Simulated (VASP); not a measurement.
Crystal: CrGa4.

```
Cr Ga
1.0
    -2.79904    2.79904    2.79904
     2.79904   -2.79904    2.79904
     2.79904    2.79904   -2.79904
Cr Ga
1 4
Direct
  0.00000 0.00000 0.00000
  0.00000 0.00000 0.50000
  0.00000 0.50000 0.00000
  0.50000 0.00000 0.00000
  0.50000 0.50000 0.50000
```

The cell comes from a database or a generator and needn't be the stable form of this composition.

| Quantity | Value |
| --- | --- |
| Program | VASP 6.6.1 |
| Task | relaxation of cell and atoms |
| Functional | PBE |
| Potentials or basis | VASP PAW PBE potentials, release 64 (Cr_pv, Ga_d) |
| Cutoff | 600 eV |
| k mesh | 4 × 4 × 4 |
| Occupations | gaussian, width 0.1 eV |
| Spin | no spin polarisation |

At the start: pressure 3.3 GPa; volume 17.54 Å³/atom.

How do energy, volume and symmetry change on relaxing?

Over 3 steps the energy falls by 6.4 meV/atom and the volume is 18.17 Å³/atom (+3.6 %); space group Im-3m (No. 229, to 0.05 Å).

Step by step:
```
step  energy change (eV)  largest force (eV/Å)  pressure (GPa)  volume (Å³)
   1              0.0000                0.0000            3.30        87.72
   2             -0.0249                0.0000           -1.37        92.39
   3             -0.0318                0.0000            0.01        90.87
```

Final structure:
```
Cr Ga
1.0
    -2.83222    2.83222    2.83222
     2.83222   -2.83222    2.83222
     2.83222    2.83222   -2.83222
Cr Ga
1 4
Cartesian
  0.0000 0.0000 0.0000
  1.4161 1.4161 -1.4161
  1.4161 -1.4161 1.4161
  -1.4161 1.4161 1.4161
  1.4161 1.4161 1.4161
```

Caveat: the k mesh is coarse (spacing up to 0.40 Å⁻¹), so the values aren't converged.

Cost: the PBE cell relaxation behind this (5 atoms in its input) took 1.9 min on one MPI rank of Intel Xeon Platinum 8259CL (Skylake/Cascade Lake). Launch command: `mpirun -np 1 vasp_std > vasp.out`. The host was shared, so the time is rough.
